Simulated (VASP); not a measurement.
# Which magnetic order does CaIrO3 take?, part 3 of 4

Is CaIrO3 a ferromagnet or an antiferromagnet at this level? The start is a cell from a database of measured crystal structures.

VASP 6.6.1, plane waves and PAW; the level of theory is named at each step.

Still holding for the runs below: The magnetic state follows from one typed start and may not be the lowest.

So far, largest spin moment in the PAW sphere (μB): step 2 (magnetic order, 10 atoms, start order ferro) 0.629; step 3 (magnetic order, 10 atoms, start order antiferro) 0.549.

## 4. Magnetic order, 20 atoms, start order antiferro q=(1/2,1/2,0)

Level of this step: PBEsol, DFT+U (Ir d 2 eV), spin-polarised, from moments of both signs; plane waves and PAW (Ca_sv, Ir, O) (VASP).

System of this step: CaIrO3. Symmetry: Cmcm, No. 63, orthorhombic system. Conventional cell: a = 3.147 Å, b = 9.869 Å, c = 7.302 Å, α = 90.00°, β = 90.00°, γ = 90.00°. Ca has 8 O at 2.33 to 2.51 Å nearest. Nearest to Ir lie 6 O at 1.97 to 2.05 Å. O has 2 Ir at 1.97 Å and 2 Ca at 2.33 Å nearest. O has 2 Ir at 2.05 Å and 3 Ca at 2.46 to 2.51 Å nearest. Farther neighbours and most contacts between anions are not listed.

INCAR

```
SYSTEM = CaIrO3
PREC = Normal
ENCUT = 480
EDIFF = 1E-06
NELM = 150
ISMEAR = -1
SIGMA = 0.02
LREAL = Auto
ALGO = Normal
GGA = PS
NBANDS = 94
ISPIN = 2
MAGMOM = 0 0 0 0 1 -1 -1 1 0 0 0 0 0 0 0 0 0 0 0 0
LDAU = .TRUE.
LDAUTYPE = 2
LDAUL = -1 2 -1
LDAUU = 0 2 0
LDAUJ = 0 0 0
LDAUPRINT = 1
LASPH = .TRUE.
LMAXMIX = 4
LORBIT = 11
LWAVE = .FALSE.
LCHARG = .FALSE.
KPAR = 4
AMIX = 0.2
BMIX = 1E-04
AMIX_MAG = 0.8
BMIX_MAG = 1E-04
```

POSCAR

```
CaIrO3
1.0
    3.1466000000     -9.8690000000      0.0000000000
    3.1466000000      0.0000000000      0.0000000000
    0.0000000000      0.0000000000      7.3019000000
Ca Ir O
4 4 12
Direct
    0.7498000000      0.7502000000      0.2500000000
    0.2498000000      0.7502000000      0.2500000000
    0.2502000000      0.2498000000      0.7500000000
    0.7502000000      0.2498000000      0.7500000000
    0.0000000000      0.0000000000      0.0000000000
    0.5000000000      0.0000000000      0.0000000000
    0.0000000000      0.0000000000      0.5000000000
    0.5000000000      0.0000000000      0.5000000000
    0.4244000000      0.0756000000      0.2500000000
    0.9244000000      0.0756000000      0.2500000000
    0.5756000000      0.9244000000      0.7500000000
    0.0756000000      0.9244000000      0.7500000000
    0.1276000000      0.3724000000      0.4495000000
    0.6276000000      0.3724000000      0.4495000000
    0.8724000000      0.6276000000      0.9495000000
    0.3724000000      0.6276000000      0.9495000000
    0.8724000000      0.6276000000      0.5505000000
    0.3724000000      0.6276000000      0.5505000000
    0.1276000000      0.3724000000      0.0505000000
    0.6276000000      0.3724000000      0.0505000000
```

KPOINTS

```
Automatic mesh
0
Gamma
4 8 4
0 0 0
```

PAW data sets: Ca_sv, Ir and O (PBE family, release 64).

Command:

```
$ mpirun -np 4 vasp_std
```

What it wrote:

```text
[banner, memory and clock lines left out]
running    4 mpi-ranks, on    1 nodes
[...]
[... a notice as in an earlier step ...]

 LDA part: xc-table for (Slater+PW92), standard interpolation
 POSCAR, INCAR and KPOINTS ok, starting setup
[...]
entering main loop
       N       E                     dE             d eps       ncg     rms          rms(c)
DAV:   1     0.169056452757E+04    0.16906E+04   -0.70289E+04 14736   0.152E+03
DAV:   2     0.708106066253E+02   -0.16198E+04   -0.15367E+04 15000   0.470E+02
DAV:   3    -0.149918670440E+03   -0.22073E+03   -0.21532E+03 20244   0.168E+02
DAV:   4    -0.160972123732E+03   -0.11053E+02   -0.10945E+02 21208   0.392E+01
[...]
DAV:  16    -0.138261523698E+03   -0.53248E-05   -0.11571E-04 19016   0.436E-02    0.103E-01
DAV:  17    -0.138261517573E+03    0.61253E-05   -0.18699E-05 20480   0.231E-02    0.523E-02
DAV:  18    -0.138261517707E+03   -0.13386E-06   -0.64799E-06 14760   0.936E-03
   1 F= -.13826152E+03 E0= -.13825945E+03  d E =-.414086E-02  mag=    -0.0000
```

Wall time 3.7 min (4 MPI ranks of Intel Xeon 6975P-C (Granite Rapids), shared host); peak memory 3.4 GiB.

From OUTCAR (step 4):

```text
  Total       -1.1807312     -5.3833042     -5.8136010      0.0000000      0.0000000      0.0000000
  in kB       -8.3427851    -38.0372345    -41.0776162      0.0000000      0.0000000      0.0000000
  external PRESSURE =     -29.1525453 kB  Pullay stress =       0.0000000 kB

 POSITION                                       TOTAL-FORCE (eV/Angst)
 -----------------------------------------------------------------------------------
      4.71990     -7.39978      1.82547         0.000000      0.150553      0.000000
      3.14660     -2.46528      1.82547         0.000000      0.150553      0.000000
      1.57330     -2.46922      5.47642         0.000000     -0.150553      0.000000
      3.14660     -7.40372      5.47642         0.000000     -0.150553      0.000000
      0.00000      0.00000      0.00000         0.000000     -0.000000      0.000000
      1.57330     -4.93450      0.00000         0.000000     -0.000000      0.000000
      0.00000      0.00000      3.65095         0.000000     -0.000000      0.000000
      1.57330     -4.93450      3.65095        -0.000000     -0.000000      0.000000
      1.57330     -4.18840      1.82547        -0.000000      0.036927      0.000000
      3.14660     -9.12290      1.82547        -0.000000      0.036927      0.000000
      4.71990     -5.68060      5.47642         0.000000     -0.036927      0.000000
      3.14660     -0.74610      5.47642         0.000000     -0.036927      0.000000
      1.57330     -1.25928      3.28220         0.000000      0.160267      0.115463
      3.14660     -6.19378      3.28220         0.000000      0.160267      0.115463
[...]
-----------------------------------------------------------------------------------
    total drift:                               -0.000000     -0.000000     -0.000000

  FREE ENERGIE OF THE ION-ELECTRON SYSTEM (eV)
  ---------------------------------------------------
  free  energy   TOTEN  =      -138.2615177065 eV

  energy  without entropy=     -138.2573768467  energy(sigma->0) =     -138.25944728

 magnetization (x)
# of ion       s       p       d       tot
------------------------------------------
    1        0.000   0.000   0.000   0.000
    2        0.000   0.000   0.000   0.000
    3        0.000   0.000   0.000   0.000
    4        0.000   0.000   0.000   0.000
    5        0.003   0.003   0.541   0.547
    6       -0.003  -0.003  -0.541  -0.547
    7       -0.003  -0.003  -0.541  -0.547
    8        0.003   0.003   0.541   0.547
    9        0.000   0.000   0.000   0.000
   10        0.000   0.000   0.000   0.000
   11        0.000   0.000   0.000   0.000
   12        0.000   0.000   0.000   0.000
   13       -0.001  -0.057   0.000  -0.058
[...]
--------------------------------------------------
tot          0.000   0.000   0.000   0.000

[... 3 further parts left out ...]
[key lines of the parts left out:]
E-fermi :   5.2074
```

The largest moment at the end is 0.55 μB, and the moments of the cell sum to 0.00 μB.

## 5. Magnetic order, 20 atoms, start order antiferro q=(0,1/2,0)

INCAR is that of step 4.

POSCAR

```
CaIrO3
1.0
    1.5733000000     -4.9345000000      0.0000000000
    3.1466000000      9.8690000000      0.0000000000
    0.0000000000      0.0000000000      7.3019000000
Ca Ir O
4 4 12
Direct
    0.2498000000      0.3751000000      0.2500000000
    0.2498000000      0.8751000000      0.2500000000
    0.7502000000      0.1249000000      0.7500000000
    0.7502000000      0.6249000000      0.7500000000
    0.0000000000      0.0000000000      0.0000000000
    0.0000000000      0.5000000000      0.0000000000
    0.0000000000      0.0000000000      0.5000000000
    0.0000000000      0.5000000000      0.5000000000
    0.9244000000      0.0378000000      0.2500000000
    0.9244000000      0.5378000000      0.2500000000
    0.0756000000      0.4622000000      0.7500000000
    0.0756000000      0.9622000000      0.7500000000
    0.6276000000      0.1862000000      0.4495000000
    0.6276000000      0.6862000000      0.4495000000
    0.3724000000      0.3138000000      0.9495000000
    0.3724000000      0.8138000000      0.9495000000
    0.3724000000      0.3138000000      0.5505000000
    0.3724000000      0.8138000000      0.5505000000
    0.6276000000      0.1862000000      0.0505000000
    0.6276000000      0.6862000000      0.0505000000
```

KPOINTS

```
Automatic mesh
0
Gamma
8 4 4
0 0 0
```

Command:

```
$ mpirun -np 4 vasp_std
```

What it wrote:

```text
[banner, memory and clock lines left out]
running    4 mpi-ranks, on    1 nodes
[...]
[... a notice as in an earlier step ...]

 LDA part: xc-table for (Slater+PW92), standard interpolation
|                                                                             |
|           W    W    AA    RRRRR   N    N  II  N    N   GGGG   !!!           |
|           W    W   A  A   R    R  NN   N  II  NN   N  G    G  !!!           |
|           W    W  A    A  R    R  N N  N  II  N N  N  G       !!!           |
|           W WW W  AAAAAA  RRRRR   N  N N  II  N  N N  G  GGG   !            |
|           WW  WW  A    A  R   R   N   NN  II  N   NN  G    G                |
|           W    W  A    A  R    R  N    N  II  N    N   GGGG   !!!           |
|                                                                             |
|     Your reciprocal lattice and k-lattice belong to different lattice       |
|     classes:                                                                |
|                                                                             |
|        The reciprocal lattice is simple monoclinic,                         |
|        whereas your k-lattice is base centered orthorhombic.                |
|                                                                             |
|     Results are often still useful ...                                      |
|                                                                             |

 POSCAR, INCAR and KPOINTS ok, starting setup
[...]
entering main loop
       N       E                     dE             d eps       ncg     rms          rms(c)
DAV:   1     0.169196540487E+04    0.16920E+04   -0.70263E+04 20368   0.152E+03
DAV:   2     0.712538269496E+02   -0.16207E+04   -0.15378E+04 20826   0.470E+02
DAV:   3    -0.149866805177E+03   -0.22112E+03   -0.21564E+03 28148   0.168E+02
DAV:   4    -0.160967803709E+03   -0.11101E+02   -0.10991E+02 30008   0.390E+01
[...]
DAV:  17    -0.138297282492E+03   -0.72681E-06   -0.20082E-05 24784   0.210E-02    0.329E-02
DAV:  18    -0.138297281032E+03    0.14593E-05   -0.48521E-06 22648   0.143E-02    0.833E-03
DAV:  19    -0.138297280878E+03    0.15452E-06   -0.18375E-06 15024   0.572E-03
   1 F= -.13829728E+03 E0= -.13829712E+03  d E =-.319508E-03  mag=    -0.0000
```

It took 8.1 min on 4 MPI ranks; peak memory 4.6 GiB; 32 min of CPU time.

Parts of OUTCAR (step 5):

```text
  Total       -0.2471838     -5.7139467     -5.3196721     -0.0246964      0.0000000      0.0000000
  in kB       -1.7465459    -40.3734816    -37.5876242     -0.1744994      0.0000000      0.0000000
  external PRESSURE =     -26.5692172 kB  Pullay stress =       0.0000000 kB

 POSITION                                       TOTAL-FORCE (eV/Angst)
 -----------------------------------------------------------------------------------
      1.57330      2.46922      1.82547        -0.000266      0.109768      0.000000
      3.14660      7.40372      1.82547        -0.000266      0.109768     -0.000000
      1.57330     -2.46922      5.47642         0.000266     -0.109768     -0.000000
      3.14660      2.46528      5.47642         0.000266     -0.109768     -0.000000
      0.00000      0.00000      0.00000         0.000000      0.000000     -0.000000
      1.57330      4.93450      0.00000         0.000000      0.000000     -0.000000
      0.00000      0.00000      3.65095         0.000000      0.000000      0.000000
      1.57330      4.93450      3.65095         0.000000      0.000000      0.000000
      1.57330     -4.18840      1.82547        -0.001110      0.155185     -0.000000
      3.14660      0.74610      1.82547        -0.001110      0.155185     -0.000000
      1.57330      4.18840      5.47642         0.001110     -0.155185      0.000000
      3.14660      9.12290      5.47642         0.001110     -0.155185      0.000000
      1.57330     -1.25928      3.28220         0.002067      0.202175      0.148718
      3.14660      3.67522      3.28220         0.002067      0.202175      0.148718
[...]
-----------------------------------------------------------------------------------
    total drift:                                0.000000      0.000000      0.000000

  FREE ENERGIE OF THE ION-ELECTRON SYSTEM (eV)
  ---------------------------------------------------
  free  energy   TOTEN  =      -138.2972808778 eV

  energy  without entropy=     -138.2969613696  energy(sigma->0) =     -138.29712112

 magnetization (x)
# of ion       s       p       d       tot
------------------------------------------
    1        0.000   0.000   0.000   0.000
    2        0.000   0.000   0.000   0.000
    3        0.000   0.000   0.000   0.000
    4        0.000   0.000   0.000   0.000
    5        0.005   0.005   0.579   0.590
    6       -0.005  -0.005  -0.579  -0.590
    7       -0.005  -0.005  -0.579  -0.590
    8        0.005   0.005   0.579   0.590
    9        0.000   0.000   0.000   0.000
   10        0.000   0.000   0.000   0.000
   11        0.000   0.000   0.000   0.000
   12        0.000   0.000   0.000   0.000
   13        0.000   0.000   0.000   0.001
[...]
--------------------------------------------------
tot          0.000   0.000   0.000   0.000

[... 3 further parts left out ...]
[key lines of the parts left out:]
E-fermi :   5.2629
```

The gap is read on the k-mesh alone, so it is an upper bound where the band edges lie off the mesh.

Spin moment in the PAW sphere by atom:

```
atom  spin moment in the PAW sphere (μB)
 Ca1                               0.000
 Ca2                               0.000
 Ca3                               0.000
 Ca4                               0.000
 Ir5                               0.590
 Ir6                              -0.590
 Ir7                              -0.590
 Ir8                               0.590
  O9                               0.000
 O10                               0.000
 O11                               0.000
 O12                               0.000
 O13                               0.001
 O14                              -0.001
 O15                               0.001
 O16                              -0.001
 O17                              -0.001
 O18                               0.001
 O19                              -0.001
 O20                               0.001
```

The largest moment at the end is 0.59 μB, and the moments of the cell sum to 0.00 μB.

(Part 3 of 4 ends here.)

[Lines on the potential files, build, host, timing and source positions are cut from VASP's logs without a mark.]

[Logs are printed without paths, hosts, clocks, repeated set-up lines and the standing remarks that a program may print on its own settings, such as how far it seeks lower states.]

[Hosts, paths, dates, database ids (printed as entryN), source tags and the programs' standing remarks are cut or masked in the printed files.]

[Runs that stopped without an error message from VASP are left out.]

[In band tables of VASP the shares of atoms and orbitals are scaled to a sum of 1 inside the atoms' spheres.]
